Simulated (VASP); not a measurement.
# HfCo2 (Fd-3m) in VASP: settings compared

HfCo2 is run at these levels: LDA, PBEsol, BLYP; tasks: single point.

All numbers are computed with VASP 6.6.1; they aren't measurements. Logs are shortened: lines on timing, memory, paths and dates and some standing lists are left out, and cuts for length are marked.

### Step 1. The cell of the first run

Symmetry: Fd-3m, No. 227, cubic system. The conventional cell has a = 6.898 Å, b = 6.898 Å, c = 6.898 Å, α = 90.00°, β = 90.00°, γ = 90.00°. Hf (site symmetry -43m) has 12 Co at 2.86 Å and 4 Hf at 2.99 Å within 3.8 Å. Within 3.2 Å of Co (site symmetry -3m) lie 6 Co at 2.44 Å and 6 Hf at 2.86 Å.

### Step 2. Single point, LDA, collinear spin, ferromagnetic start

The input, INCAR:

```
SYSTEM = HfCo2
PREC = Accurate
ENCUT = 520
EDIFF = 1E-6
ISMEAR = -1
SIGMA = 0.1
LREAL = .FALSE.
LASPH = .TRUE.
NELM = 150
ALGO = Normal
ISIF = 2
LWAVE = .FALSE.
LCHARG = .TRUE.
ISPIN = 2
MAGMOM = 0 0 1.8 1.8 1.8 1.8
LORBIT = 11
LMAXMIX = 4
GGA = CA
LELF = .TRUE.
LVHAR = .TRUE.
NBANDS = 41
```

The input, KPOINTS:

```
regular mesh
0
G
  7 7 7
  0 0 0
```

The input, POSCAR:

```
HfCo2
1.0
    0.0000000000      3.4490000000      3.4490000000
    3.4490000000      0.0000000000      3.4490000000
    3.4490000000      3.4490000000      0.0000000000
Hf Co
2 4
Direct
    0.0000000000      0.0000000000      0.0000000000
    0.2500000000      0.2500000000      0.2500000000
    0.6250000000      0.6250000000      0.6250000000
    0.1250000000      0.6250000000      0.6250000000
    0.6250000000      0.6250000000      0.1250000000
    0.6250000000      0.1250000000      0.6250000000
```

Potentials or basis: VASP PAW LDA potentials, release 64 (Hf_pv, Co).

Command:

```
$ cat potpaw_LDA.64/Hf_pv/POTCAR potpaw_LDA.64/Co/POTCAR > POTCAR
$ mpirun -np 1 vasp_std > vasp.out
```

OUTCAR:

```text
SYSTEM = HfCo2
   PREC = Accurate
   ENCUT = 520
   EDIFF = 1E-6
   ISMEAR = -1
   LREAL = .FALSE.
   LASPH = .TRUE.
   NELM = 150
   ISIF = 2
   ISPIN = 2
   LORBIT = 11
   GGA = CA

 ion  position               nearest neighbor table
   1  0.000  0.000  0.000-   5 2.86   6 2.86   4 2.86   5 2.86   4 2.86   6 2.86   3 2.86   3 2.86
                             3 2.86   4 2.86   5 2.86   6 2.86   2 2.99   2 2.99   2 2.99   2 2.99
   2  0.250  0.250  0.250-   4 2.86   6 2.86   4 2.86   5 2.86   5 2.86   6 2.86   3 2.86   6 2.86
                             3 2.86   3 2.86   4 2.86   5 2.86   1 2.99   1 2.99   1 2.99   1 2.99
   3  0.625  0.625  0.625-   4 2.44   5 2.44   6 2.44   5 2.44   6 2.44   4 2.44   1 2.86   2 2.86
                             1 2.86   2 2.86   1 2.86   2 2.86
   4  0.125  0.625  0.625-   3 2.44   5 2.44   6 2.44   3 2.44   5 2.44   6 2.44   2 2.86   1 2.86
                             2 2.86   1 2.86   1 2.86   2 2.86
   5  0.625  0.625  0.125-   3 2.44   3 2.44   4 2.44   6 2.44   6 2.44   4 2.44   1 2.86   2 2.86
                             1 2.86   2 2.86   1 2.86   2 2.86
   6  0.625  0.125  0.625-   3 2.44   5 2.44   3 2.44   4 2.44   5 2.44   4 2.44   1 2.86   2 2.86
                             1 2.86   2 2.86   1 2.86   2 2.86

  LATTYP: Found a face centered cubic cell.
 ALAT       =     6.8980000000

  Lattice vectors:

 A1 = (   0.0000000000,   3.4490000000,   3.4490000000)
 A2 = (   3.4490000000,   0.0000000000,   3.4490000000)
 A3 = (   3.4490000000,   3.4490000000,   0.0000000000)

Analysis of symmetry for initial positions (statically):
=====================================================================
 Subroutine PRICEL returns:
 Original cell was already a primitive cell.

 Routine SETGRP: Setting up the symmetry group for a
 face centered cubic supercell.

 Subroutine GETGRP returns: Found 48 space group operations
 (whereof 24 operations were pure point group operations)
 out of a pool of 48 trial point group operations.

The static configuration has the point symmetry T_d .
 The point group associated with its full space group is O_h .

Analysis of symmetry for dynamics (positions and initial velocities):
=====================================================================
 Subroutine PRICEL returns:
 Original cell was already a primitive cell.

 Routine SETGRP: Setting up the symmetry group for a
 face centered cubic supercell.

 Subroutine GETGRP returns: Found 48 space group operations
 (whereof 24 operations were pure point group operations)
 out of a pool of 48 trial point group operations.

The dynamic configuration has the point symmetry T_d .
 The point group associated with its full space group is O_h .

Analysis of structural, dynamic, and magnetic symmetry:
=====================================================================
 Subroutine PRICEL returns:
 Original cell was already a primitive cell.

 Routine SETGRP: Setting up the symmetry group for a
 face centered cubic supercell.

 Subroutine GETGRP returns: Found 48 space group operations
 (whereof 24 operations were pure point group operations)
 out of a pool of 48 trial point group operations.

The overall configuration has the point symmetry T_d .
 The point group associated with its full space group is O_h .

 Subroutine INISYM returns: Found 48 space group operations
 (whereof 24 operations are pure point group operations),
 and found     1 'primitive' translations

----------------------------------------------------------------------------------------

                                     Primitive cell

  volume of cell :      82.0559

  direct lattice vectors                    reciprocal lattice vectors
     0.000000000  3.449000000  3.449000000    -0.144969556  0.144969556  0.144969556
     3.449000000  0.000000000  3.449000000     0.144969556 -0.144969556  0.144969556
     3.449000000  3.449000000  0.000000000     0.144969556  0.144969556 -0.144969556

  length of vectors
     4.877622577  4.877622577  4.877622577     0.251094637  0.251094637  0.251094637

  position of ions in fractional coordinates (direct lattice)
     0.000000000  0.000000000  0.000000000
     0.250000000  0.250000000  0.250000000
     0.625000000  0.625000000  0.625000000
     0.125000000  0.625000000  0.625000000
[... 60 lines left out ...]
   k-points           NKPTS =     20   k-points in BZ     NKDIM =     20   number of bands    NBANDS=     41
   number of dos      NEDOS =    301   number of ions     NIONS =      6
   total plane-waves  NPLWV =  46656
   dimension x,y,z NGX =    36 NGY =   36 NGZ =   36
   dimension x,y,z NGXF=    72 NGYF=   72 NGZF=   72
   ions per type =               2   4
   NGX,Y,Z   is equivalent  to a cutoff of  12.27, 12.27, 12.27 a.u.
   NGXF,Y,Z  is equivalent  to a cutoff of  24.54, 24.54, 24.54 a.u.
 SYSTEM =  HfCo2
   PREC   = accura    normal or accurate (medium, high low for compatibility)
   ISTART =      0    job   : 0-new  1-cont  2-samecut
   ICHARG =      2    charge: 1-file 2-atom 10-const
   ISPIN  =      2    spin polarized calculation?
   LNONCOLLINEAR =      F non collinear calculations
   LSORBIT =      F    spin-orbit coupling
   LASPH  =      T    aspherical Exc in radial PAW
   ENCUT  =  520.0 eV  38.22 Ry    6.18 a.u.   9.07  9.07  9.07*2*pi/ulx,y,z
   NELM   =    150;   NELMIN=  2; NELMDL= -5     # of ELM steps
   EDIFF  = 0.1E-05   stopping-criterion for ELM
   LREAL  =      F    real-space projection
   EDIFFG = 0.1E-04   stopping-criterion for IOM
   NSW    =      0    number of steps for IOM
   IBRION =     -1    ionic relax: 0-MD 1-quasi-New 2-CG
   NFREE  =      0    steps in history (QN), initial steepest desc. (CG)
   ISIF   =      2    stress and relaxation
   ISYM   =      2    0-nonsym 1-usesym 2-fastsym
   POTIM  = 0.5000    time-step for ionic-motion
   TEBEG  =    0.0;   TEEND  =   0.0 temperature during run
   PSTRESS=    0.0 pullay stress
   NELECT =      56.0000    total number of electrons
   NUPDOWN=      -1.0000    fix difference up-down
   EMIN   =  10.00;   EMAX   =-10.00  energy-range for DOS
   EFERMI =   0.00;   METHOD = LEGACY
   ISMEAR =    -1;   SIGMA  =   0.10  broadening in eV -4-tet -1-fermi 0-gaus
   EFERMI_NEDOS =   21; number of points for ismear=-14 and -15
   IALGO  =     38    algorithm
   IMIX   =      4    mixing-type and parameters
     AMIX     =   0.40;   BMIX     =  1.00
     AMIX_MAG =   1.60;   BMIX_MAG =  1.00
  volume/ion in A,a.u.               =      13.68        92.29
  Fermi-wavevector in a.u.,A,eV,Ry     =   1.441344  2.723745 28.265730  2.077473
  Thomas-Fermi vector in A             =   2.559987
   LORBIT       =     11    0 simple, 1 ext, 2 COOP (PROOUT), +10 PAW based schemes
   GGA     = CA    functional components
   LHFCALC =     F    Hartree Fock is set to
   AEXX    =    0.0000 exact exchange contribution
   IVDW    =     0    specifies the selected vdW correction
   LEPSILON=     F    determine dielectric tensor
   LRPA    =     F    only Hartree local field effects (RPA)
 spin polarized calculation
  energy-cutoff  :      520.00
  volume of cell :       82.06
 maximum number of plane-waves:      2229
   NGX = 19   NGY = 19   NGZ = 19

 number of electron      55.9999977 magnetization      -0.0254665

 number of electron      55.9999977 magnetization       0.0082638

 Free energy of the ion-electron system (eV)
  ---------------------------------------------------
  ext. energy  EPLUGINS =         0.00000000
  ---------------------------------------------------
  free energy    TOTEN  =       -56.48074342 eV

  energy without entropy =      -56.20144770  energy(sigma->0) =      -56.34109556

 E-fermi :   7.8863     XC(G=0): -13.0116

 val. band max:        7.8672062715   @ k =   0.4286   0.4286   0.0000
 cond. band min:       7.9110071663   @ k =  -0.2857   0.2857   0.0000
 fundamental gap:      0.0438008948
 Fermi energy:         7.8863499826

 spin component 1

 k-point     1 :       0.0000    0.0000    0.0000
  band No.  band energies     occupation
      1     -22.6404      1.00000
      2     -22.6404      1.00000
      3     -22.6404      1.00000
      4     -22.2529      1.00000
      5     -22.2529      1.00000
      6     -22.2529      1.00000
[... 849 lines left out ...]
     39      12.3826      0.00000
     40      12.4823      0.00000
 Fermi energy:         7.8863499826

 spin component 2

 k-point     1 :       0.0000    0.0000    0.0000
  band No.  band energies     occupation
      1     -22.6406      1.00000
      2     -22.6406      1.00000
      3     -22.6406      1.00000
      4     -22.2532      1.00000
      5     -22.2532      1.00000
      6     -22.2532      1.00000
[... 849 lines left out ...]
     39      12.3827      0.00000
     40      12.4824      0.00000
 [bands above 40 left out]

------------------------ aborting loop because EDIFF is reached ----------------------------------------

  FORCE on cell =-STRESS in cart. coord.  units (eV):
  Direction    XX          YY          ZZ          XY          YZ          ZX
  --------------------------------------------------------------------------------------
  -------------------------------------------------------------------------------------
  Total       -8.7944224     -8.7944224     -8.7944224      0.0000000      0.0000000     -0.0000000
  in kB     -171.7150355   -171.7150355   -171.7150355      0.0000000      0.0000000     -0.0000000
  external PRESSURE =    -171.7150355 kB  Pullay stress =       0.0000000 kB

 VOLUME and BASIS-vectors are now :
 -----------------------------------------------------------------------------
  energy-cutoff  :      520.00
  volume of cell :       82.06
      direct lattice vectors                 reciprocal lattice vectors
     0.000000000  3.449000000  3.449000000    -0.144969556  0.144969556  0.144969556
     3.449000000  0.000000000  3.449000000     0.144969556 -0.144969556  0.144969556
     3.449000000  3.449000000  0.000000000     0.144969556  0.144969556 -0.144969556

 POSITION                                       TOTAL-FORCE (eV/Angst)
 -----------------------------------------------------------------------------------
      0.00000      0.00000      0.00000         0.000000     -0.000000     -0.000000
      1.72450      1.72450      1.72450        -0.000000      0.000000      0.000000
      4.31125      4.31125      4.31125         0.000000     -0.000000     -0.000000
      4.31125      2.58675      2.58675         0.000000      0.000000      0.000000
      2.58675      2.58675      4.31125        -0.000000      0.000000      0.000000
      2.58675      4.31125      2.58675        -0.000000      0.000000     -0.000000
 -----------------------------------------------------------------------------------
    total drift:                                0.000000      0.000000      0.000000

  FREE ENERGIE OF THE ION-ELECTRON SYSTEM (eV)
  ---------------------------------------------------
  free  energy   TOTEN  =       -56.4807434185 eV

  energy  without entropy=      -56.2014476970  energy(sigma->0) =      -56.34109556

 total charge

# of ion       s       p       d       tot
------------------------------------------
    1        0.384   6.470   1.594   8.448
    2        0.384   6.470   1.594   8.448
    3        0.513   0.517   7.318   8.349
    4        0.513   0.517   7.318   8.349
    5        0.513   0.517   7.318   8.349
    6        0.513   0.517   7.318   8.349
--------------------------------------------------
tot          2.820  15.009  32.462  50.290

 magnetization (x)

# of ion       s       p       d       tot
------------------------------------------
    1        0.000  -0.000  -0.000  -0.001
    2        0.000  -0.000  -0.000  -0.001
    3       -0.000  -0.000   0.002   0.002
    4       -0.000  -0.000   0.002   0.002
    5       -0.000  -0.000   0.002   0.002
    6       -0.000  -0.000   0.002   0.002
--------------------------------------------------
tot         -0.000  -0.000   0.009   0.008
```

Wall time 1.7 min (1 thread of Intel Xeon 6975P-C (Granite Rapids), shared host); peak memory 0.25 GiB.

What came out:

* Free energy: -56.4807 eV
* Pressure: -17.2 GPa
* Band gap on the k mesh: zero (filled and empty bands overlap)
* Net moment: 0.01 μB per cell
* Valence electrons inside the program's atomic spheres: Hf 8.45; Co 8.35

Caveat: the cell stands under tension; the moments typed at the start vanished in this run; spin-orbit coupling is left out, which moves the levels of the heavy elements.

(Continued in part 2 of 2.)

The gap in the log of VASP goes by the Fermi energy; the results here count the filled bands.